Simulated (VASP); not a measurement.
# ZrSe2: input slips in a band-gap run and what they do

Some runs for the gap of ZrSe2 get a fault in the input on purpose. Which of them show, and how? The starting structure is a cell with measured lattice constants from the literature and the atomic positions of a computed structure of the Materials Project. Cell and atoms stay as given unless a step says otherwise.

Calculated with VASP 6.6.1; Kohn-Sham DFT with plane waves and PAW; LDA.

## (1) The structure

It takes space group P-3m1 (No. 164, trigonal). The conventional cell has a = 3.766 Å, b = 3.766 Å, c = 6.150 Å, α = 90.00°, β = 90.00°, γ = 120.00°. Nearest to Zr lie 6 Se at 2.64 Å. Nearest to Se lie 3 Zr at 2.64 Å. Farther neighbours and most contacts between anions are not listed.

Coordinates:

```xyz
3
Lattice="3.7660 0.0000 0.0000 -1.8830 3.2615 0.0000 0.0000 0.0000 6.1500" Properties=species:S:1:pos:R:3 pbc="T T T"
Zr    0.0000    0.0000    0.0000
Se    0.0000    2.1743    1.5013
Se    1.8830    1.0872    4.6487
```

## (2) Reference bands

The input, INCAR:

```
SYSTEM = ZrSe2
PREC = Accurate
ENCUT = 350
EDIFF = 1E-06
NELM = 100
ISMEAR = 0
SIGMA = 0.03
LREAL = .FALSE.
ALGO = Normal
GGA = CA
NBANDS = 25
LORBIT = 11
LWAVE = .FALSE.
LCHARG = .FALSE.
KPAR = 4
LASPH = .TRUE.
```

The input, POSCAR:

```
ZrSe2
1.0
    3.7660001426      0.0000000000      0.0000000000
   -1.8830000713      3.2614517942      0.0000000000
    0.0000000000      0.0000000000      6.1500000000
Zr Se
1 2
Direct
    0.0000000000      0.0000000000      0.0000000000
    0.3333333333      0.6666666667      0.2441175900
    0.6666666667      0.3333333333      0.7558824100
```

The input, KPOINTS:

```
Automatic mesh
0
Gamma
6 6 4
0 0 0
```

The input, KPOINTS_OPT:

```
Line mode
10
Line-mode
Reciprocal
  0.00000000   0.00000000   0.00000000 GAMMA
  0.50000000   0.00000000   0.00000000 M

  0.50000000   0.00000000   0.00000000 M
  0.33333333   0.33333333   0.00000000 K

  0.33333333   0.33333333   0.00000000 K
  0.00000000   0.00000000   0.00000000 GAMMA

  0.00000000   0.00000000   0.00000000 GAMMA
  0.00000000   0.00000000   0.50000000 A

  0.00000000   0.00000000   0.50000000 A
  0.50000000   0.00000000   0.50000000 L

  0.50000000   0.00000000   0.50000000 L
  0.33333333   0.33333333   0.50000000 H

  0.33333333   0.33333333   0.50000000 H
  0.00000000   0.00000000   0.50000000 A

  0.50000000   0.00000000   0.50000000 L
  0.50000000   0.00000000   0.00000000 M

  0.33333333   0.33333333   0.00000000 K
  0.33333333   0.33333333   0.50000000 H
```

Potentials, in the order of the species: Zr_sv and Se (LDA family, release 64).

Run with:

```console
> mpirun -np 4 vasp_std
```

The log of the run:

```text
[banner, memory and clock lines left out]
running    4 mpi-ranks, on    1 nodes
 distrk:  each k-point on    1 cores,    4 groups
 distr:  one band on    1 cores,    1 groups

 POSCAR found type information on POSCAR ZrSe
 POSCAR found :  2 types and       3 ions
 LDA part: xc-table for (Slater(with rela. corr.)+CA(PZ))
 , standard interpolation
 POSCAR, INCAR and KPOINTS ok, starting setup
 FFT: planning ... GRIDC
 FFT: planning ... GRID_SOFT
 FFT: planning ... GRID
 WAVECAR not read
 entering main loop
       N       E                     dE             d eps       ncg     rms          rms(c)
DAV:   1     0.116762177465E+03    0.11676E+03   -0.90318E+03  1216   0.648E+02
DAV:   2    -0.162388225060E+02   -0.13300E+03   -0.12811E+03  1518   0.189E+02
DAV:   3    -0.230028047006E+02   -0.67640E+01   -0.66983E+01  1780   0.372E+01
DAV:   4    -0.231520567365E+02   -0.14925E+00   -0.14912E+00  1623   0.497E+00
DAV:   5    -0.231538355321E+02   -0.17788E-02   -0.17787E-02  1581   0.478E-01    0.147E+01
DAV:   6    -0.216653914784E+02    0.14884E+01   -0.35387E+00  1312   0.889E+00    0.592E+00
DAV:   7    -0.215806300446E+02    0.84761E-01   -0.27264E-01  1373   0.261E+00    0.280E+00
DAV:   8    -0.215703255972E+02    0.10304E-01   -0.47721E-02  1499   0.105E+00    0.385E-01
DAV:   9    -0.215692838885E+02    0.10417E-02   -0.57709E-03  1337   0.422E-01    0.200E-01
DAV:  10    -0.215692775905E+02    0.62980E-05   -0.56232E-04  1509   0.120E-01    0.734E-02
DAV:  11    -0.215692685560E+02    0.90345E-05   -0.20043E-05  1388   0.245E-02    0.245E-02
DAV:  12    -0.215692696499E+02   -0.10938E-05   -0.64249E-06  1437   0.123E-02    0.549E-03
DAV:  13    -0.215692696657E+02   -0.15801E-07   -0.17722E-07   751   0.189E-03
   1 F= -.21569270E+02 E0= -.21569270E+02  d E =-.706196E-17
 Start KPOINTS_OPT (optional k-point list driver)
k-point batch [1-24\90]
       N       E                     dE             ncg
DAV:   1    -0.244684769673E+04   -0.15587E+05     1224
DAV:   2    -0.555824055949E+04   -0.31114E+04     1486
DAV:   3    -0.570557815304E+04   -0.14734E+03     1808
DAV:   4    -0.570887585443E+04   -0.32977E+01     1536
DAV:   5    -0.570892163984E+04   -0.45785E-01     1665
DAV:   6    -0.570892220212E+04   -0.56228E-03     1606
DAV:   7    -0.570892221454E+04   -0.12421E-04     1429
DAV:   8    -0.570892221501E+04   -0.46688E-06     1019
[...]
k-point batch [73-90\90]
       N       E                     dE             ncg
DAV:   1     0.594680011065E+03   -0.14188E+05      924
DAV:   2    -0.166116175354E+04   -0.22558E+04     1108
DAV:   3    -0.177130010277E+04   -0.11014E+03     1401
DAV:   4    -0.177400112756E+04   -0.27010E+01     1136
DAV:   5    -0.177403545370E+04   -0.34326E-01     1215
DAV:   6    -0.177403582653E+04   -0.37284E-03     1191
DAV:   7    -0.177403583510E+04   -0.85713E-05     1052
DAV:   8    -0.177403583539E+04   -0.28016E-06      837
```

Run time: 22 s. Hardware: 4 MPI ranks of AMD EPYC 7R43, shared host; peak memory 0.52 GiB.

Lines that name or quote the potential files are left out of all logs, and their timing lines are given in words.

Parts of OUTCAR (step 2):

```text
ion  position               nearest neighbor table
   1  0.000  0.000  0.000-   2 2.64   3 2.64   3 2.64   2 2.64   3 2.64   2 2.64
   2  0.333  0.667  0.244-   1 2.64   1 2.64   1 2.64
   3  0.667  0.333  0.756-   1 2.64   1 2.64   1 2.64

  LATTYP: Found a hexagonal cell.
 ALAT       =     3.7660001426
 C/A-ratio  =     1.6330323333

 Subroutine GETGRP returns: Found 12 space group operations
 (whereof 12 operations were pure point group operations)

The static configuration has the point symmetry D_3d.

 Found     24 irreducible k-points:

   k-points           NKPTS =     24   k-points in BZ     NKDIM =     24   number of bands    NBANDS=     25

   dimension x,y,z NGX =    24 NGY =   24 NGZ =   40
   dimension x,y,z NGXF=    48 NGYF=   48 NGZF=   80

   ENCUT  =  350.0 eV  25.72 Ry    5.07 a.u.   5.74  5.74  9.38*2*pi/ulx,y,z

   NELECT =      24.0000    total number of electrons

 k-points in reciprocal lattice and weights: Automatic mesh
   0.00000000  0.00000000  0.00000000       0.007
   0.16666667 -0.00000000  0.00000000       0.042
   0.33333333  0.00000000  0.00000000       0.042
   0.50000000  0.00000000  0.00000000       0.021
   0.16666667  0.16666667  0.00000000       0.042
   0.33333333  0.16666667  0.00000000       0.083
   0.33333333  0.33333333  0.00000000       0.014
   0.00000000  0.00000000  0.25000000       0.014
   0.16666667 -0.00000000  0.25000000       0.042
[...]
0.33333333  0.16666667  0.50000000       0.083
   0.33333333  0.33333333  0.50000000       0.014

 average (electrostatic) potential at core
       1 -79.5565       2 -59.3400       3 -59.3400

 E-fermi :   4.5248

 k-point     1 :       0.0000    0.0000    0.0000
  band No.  band energies     occupation
    ...
      8       1.4493      2.00000
      9       1.4493      2.00000
     10       4.3374      2.00000
     11       4.3374      2.00000
     12       4.3593      2.00000
     13       5.3404      0.00000
     14       5.3404      0.00000
     15       6.0061      0.00000
     16       8.9973      0.00000
     17       8.9973      0.00000
    ...

 k-point     2 :       0.1667   -0.0000    0.0000
  band No.  band energies     occupation
    ...
      8       1.1434      2.00000
      9       1.6023      2.00000
     10       2.5963      2.00000
     11       3.5629      2.00000
     12       4.2726      2.00000
     13       5.3976      0.00000
     14       6.1476      0.00000
     15       6.3930      0.00000
     16       8.3718      0.00000
     17       8.9330      0.00000
    ...

 k-point     3 :       0.3333    0.0000    0.0000
  band No.  band energies     occupation
    ...
      8       0.9688      2.00000
      9       1.2010      2.00000
     10       1.7671      2.00000
     11       3.0244      2.00000
     12       3.1354      2.00000
     13       5.0874      0.00000
     14       6.6985      0.00000
     15       7.0304      0.00000
     16       9.1111      0.00000
     17       9.3668      0.00000
    ...

  Total       -0.0665270     -0.0665270      0.9342066     -0.0000000      0.0000000      0.0000000
  in kB       -1.4110492     -1.4110492     19.8146810     -0.0000000      0.0000000      0.0000000
  external PRESSURE =       5.6641942 kB  Pullay stress =       0.0000000 kB

  energy-cutoff  :      350.00
  volume of cell :       75.54
      direct lattice vectors                 reciprocal lattice vectors
     3.766000143  0.000000000  0.000000000     0.265533713  0.153305961  0.000000000
    -1.883000071  3.261451794  0.000000000     0.000000000  0.306611921  0.000000000
     0.000000000  0.000000000  6.150000000     0.000000000  0.000000000  0.162601626

 POSITION                                       TOTAL-FORCE (eV/Angst)
 -----------------------------------------------------------------------------------
      0.00000      0.00000      0.00000         0.000000      0.000000      0.000000
     -0.00000      2.17430      1.50132        -0.000000      0.000000      0.572120
      1.88300      1.08715      4.64868         0.000000     -0.000000     -0.572120
 -----------------------------------------------------------------------------------
    total drift:                               -0.000000      0.000000      0.000000

  FREE ENERGIE OF THE ION-ELECTRON SYSTEM (eV)
  ---------------------------------------------------
  free  energy   TOTEN  =       -21.5692696657 eV

  energy  without entropy=      -21.5692696657  energy(sigma->0) =      -21.56926967

 total charge
# of ion       s       p       d       tot
------------------------------------------
    1        2.176   6.016   1.534   9.726
    2        1.465   2.425   0.031   3.920
    3        1.465   2.425   0.031   3.920
--------------------------------------------------
tot          5.105  10.865   1.595  17.565

[... 3 further parts left out ...]
```

Spin-orbit coupling is off here; it would split degenerate levels.

The reference gap is 0.333 eV.

## (3) Bands with no empty bands

A slip made on purpose: no empty bands. Against step 2 the input has NBANDS = 12 and no band path (also changed: NELM).

INCAR: that of step 2 with these lines changed.

```diff
@@ -4,3 +4,3 @@
 EDIFF = 1E-06
-NELM = 100
+NELM = 60
 ISMEAR = 0
@@ -10,3 +10,3 @@
 GGA = CA
-NBANDS = 25
+NBANDS = 12
 LORBIT = 11
```

POSCAR is that of step 2.

KPOINTS is that of step 2.

Run with:

```console
> mpirun -np 4 vasp_std
```

The log of the run:

```text
[... set-up lines as in an earlier step ...]
 entering main loop
       N       E                     dE             d eps       ncg     rms          rms(c)
DAV:   1     0.165145121307E+03    0.16515E+03   -0.94761E+03   592   0.134E+03
DAV:   2    -0.799456761823E+01   -0.17314E+03   -0.17314E+03   716   0.339E+02
DAV:   3    -0.225144423971E+02   -0.14520E+02   -0.14520E+02   968   0.828E+01
DAV:   4    -0.231262835031E+02   -0.61184E+00   -0.61184E+00   700   0.165E+01
[...]
DAV:  11    -0.215692707410E+02    0.17246E-04   -0.13527E-04   648   0.811E-02    0.222E-02
DAV:  12    -0.215692700075E+02    0.73355E-06   -0.55424E-05   664   0.493E-02    0.105E-02
DAV:  13    -0.215692696462E+02    0.36127E-06   -0.39334E-06   512   0.173E-02
 -----------------------------------------------------------------------------
|                                                                             |
|           W    W    AA    RRRRR   N    N  II  N    N   GGGG   !!!           |
|           W    W   A  A   R    R  NN   N  II  NN   N  G    G  !!!           |
|           W    W  A    A  R    R  N N  N  II  N N  N  G       !!!           |
|           W WW W  AAAAAA  RRRRR   N  N N  II  N  N N  G  GGG   !            |
|           WW  WW  A    A  R   R   N   NN  II  N   NN  G    G                |
|           W    W  A    A  R    R  N    N  II  N    N   GGGG   !!!           |
|                                                                             |
|     Your highest band is occupied at some k-points! Unless you are          |
|     performing a calculation for an insulator or semiconductor, without     |
|     unoccupied bands, you have included TOO FEW BANDS!! Please increase     |
|     the parameter NBANDS in file INCAR to ensure that the highest band      |
|     is unoccupied at all k-points. It is always recommended to include      |
|     a few unoccupied bands to accelerate the convergence of                 |
|     molecular-dynamics runs (even for insulators or semiconductors),        |
|     since the presence of unoccupied bands improves wavefunction            |
|     prediction and helps to suppress 'band-crossings'.                      |
|                                                                             |
 -----------------------------------------------------------------------------

   1 F= -.21569270E+02 E0= -.21569270E+02  d E =-.649600E-16
```

Elapsed: 4.8 s, on 4 MPI ranks; peak memory 0.45 GiB.

OUTCAR, selected parts (step 3):

```text
  Total       -0.0643971     -0.0643971      0.9306088     -0.0000000     -0.0000000      0.0000000
  in kB       -1.3658733     -1.3658733     19.7383721     -0.0000000     -0.0000000      0.0000000
  external PRESSURE =       5.6688752 kB  Pullay stress =       0.0000000 kB

 POSITION                                       TOTAL-FORCE (eV/Angst)
 -----------------------------------------------------------------------------------
      0.00000      0.00000      0.00000         0.000000      0.000000     -0.000000
     -0.00000      2.17430      1.50132         0.000000      0.000000      0.572588
      1.88300      1.08715      4.64868        -0.000000     -0.000000     -0.572588
 -----------------------------------------------------------------------------------
    total drift:                               -0.000000      0.000000      0.000000

  FREE ENERGIE OF THE ION-ELECTRON SYSTEM (eV)
  ---------------------------------------------------
  free  energy   TOTEN  =       -21.5692696462 eV

  energy  without entropy=      -21.5692696462  energy(sigma->0) =      -21.56926965

[... 1 part as in an earlier step ...]

[... 2 further parts left out ...]
[key lines of the parts left out:]
E-fermi :   4.5186
```

The run converges, yet it holds no empty band, so no gap can be read from it.

## (4) Bands with a fixed density without a density file

A slip made on purpose: a fixed density without a density file. Against step 2 the input has ICHARG = 11 (also changed: NELM).

INCAR: that of step 3 with these lines changed.

```diff
@@ -10,3 +10,3 @@
 GGA = CA
-NBANDS = 12
+NBANDS = 25
 LORBIT = 11
@@ -16 +16,2 @@
 LASPH = .TRUE.
+ICHARG = 11
```

POSCAR is that of step 3.

KPOINTS is that of step 3.

KPOINTS_OPT is that of step 2.

Run with:

```console
> mpirun -np 4 vasp_std
```

The log of the run:

```text
[banner, memory and clock lines left out]
running    4 mpi-ranks, on    1 nodes
[...]
LDA part: xc-table for (Slater(with rela. corr.)+CA(PZ))
 , standard interpolation
 POSCAR, INCAR and KPOINTS ok, starting setup
[...]
WARNING: CHGCAR is incomplete
|                                                                             |
|     EEEEEEE  RRRRRR   RRRRRR   OOOOOOO  RRRRRR      ###     ###     ###     |
|     E        R     R  R     R  O     O  R     R     ###     ###     ###     |
|     E        R     R  R     R  O     O  R     R     ###     ###     ###     |
|     EEEEE    RRRRRR   RRRRRR   O     O  RRRRRR       #       #       #      |
|     E        R   R    R   R    O     O  R   R                               |
|     E        R    R   R    R   O     O  R    R      ###     ###     ###     |
|     EEEEEEE  R     R  R     R  OOOOOOO  R     R     ###     ###     ###     |
|                                                                             |
|     ERROR: charge density could not be read from file CHGCAR for            |
|     ICHARG>10                                                               |
|                                                                             |
|       ---->  I REFUSE TO CONTINUE WITH THIS SICK JOB ... BYE!!! <----       |
|                                                                             |

1
1
1
1
```

It took 5 s on 4 MPI ranks.

VASP stopped with this message: “ERROR: charge density could not be read from file CHGCAR for ICHARG>10”.

## (5) Bands with too few electronic steps

A slip made on purpose: too few electronic steps. Against step 2 the input has NELM = 4.

INCAR: that of step 4 with these lines changed.

```diff
@@ -4,3 +4,3 @@
 EDIFF = 1E-06
-NELM = 60
+NELM = 4
 ISMEAR = 0
@@ -16,2 +16 @@
 LASPH = .TRUE.
-ICHARG = 11
```

POSCAR is that of step 4.

KPOINTS is that of step 4.

KPOINTS_OPT is that of step 4.

Run with:

```console
> mpirun -np 4 vasp_std
```

The log of the run:

```text
[... set-up lines as in an earlier step ...]
 entering main loop
       N       E                     dE             d eps       ncg     rms          rms(c)
[... 4 cycles as in an earlier step ...]
 -----------------------------------------------------------------------------
|                                                                             |
|           W    W    AA    RRRRR   N    N  II  N    N   GGGG   !!!           |
|           W    W   A  A   R    R  NN   N  II  NN   N  G    G  !!!           |
|           W    W  A    A  R    R  N N  N  II  N N  N  G       !!!           |
|           W WW W  AAAAAA  RRRRR   N  N N  II  N  N N  G  GGG   !            |
|           WW  WW  A    A  R   R   N   NN  II  N   NN  G    G                |
|           W    W  A    A  R    R  N    N  II  N    N   GGGG   !!!           |
|                                                                             |
|     The electronic self-consistency was not achieved in the given           |
|     number of steps (NELM). The forces and other quantities evaluated       |
|     might not be reliable so examine the results carefully. If you find     |
|     spurious results, we suggest increasing NELM, if you were close to      |
|     convergence or switching to a different ALGO or adjusting the           |
|     density mixing parameters otherwise.                                    |
|                                                                             |
 -----------------------------------------------------------------------------

   1 F= -.23152057E+02 E0= -.23152057E+02  d E =-.120312E-21
 Start KPOINTS_OPT (optional k-point list driver)
k-point batch [1-24\90]
       N       E                     dE             ncg
DAV:   1    -0.243532329352E+04   -0.15575E+05     1216
DAV:   2    -0.557886490180E+04   -0.31435E+04     1486
DAV:   3    -0.572744252581E+04   -0.14858E+03     1825
DAV:   4    -0.573079243824E+04   -0.33499E+01     1544
[...]
k-point batch [73-90\90]
       N       E                     dE             ncg
DAV:   1     0.585162713233E+03   -0.14197E+05      924
DAV:   2    -0.167616740946E+04   -0.22613E+04     1100
DAV:   3    -0.178631566720E+04   -0.11015E+03     1410
DAV:   4    -0.178897267659E+04   -0.26570E+01     1120
```

Elapsed: 11 s, on 4 MPI ranks; peak memory 0.55 GiB.

(Continued in part 2 of 2.)

[Lines on the potential files, build, host, timing and source positions are cut from VASP's logs without a mark.]

[Logs are printed without paths, hosts, clocks, repeated set-up lines and the standing remarks that a program may print on its own settings, such as how far it seeks lower states.]

[Hosts, paths, dates, database ids (printed as entryN), source tags and the programs' standing remarks are cut or masked in the printed files.]
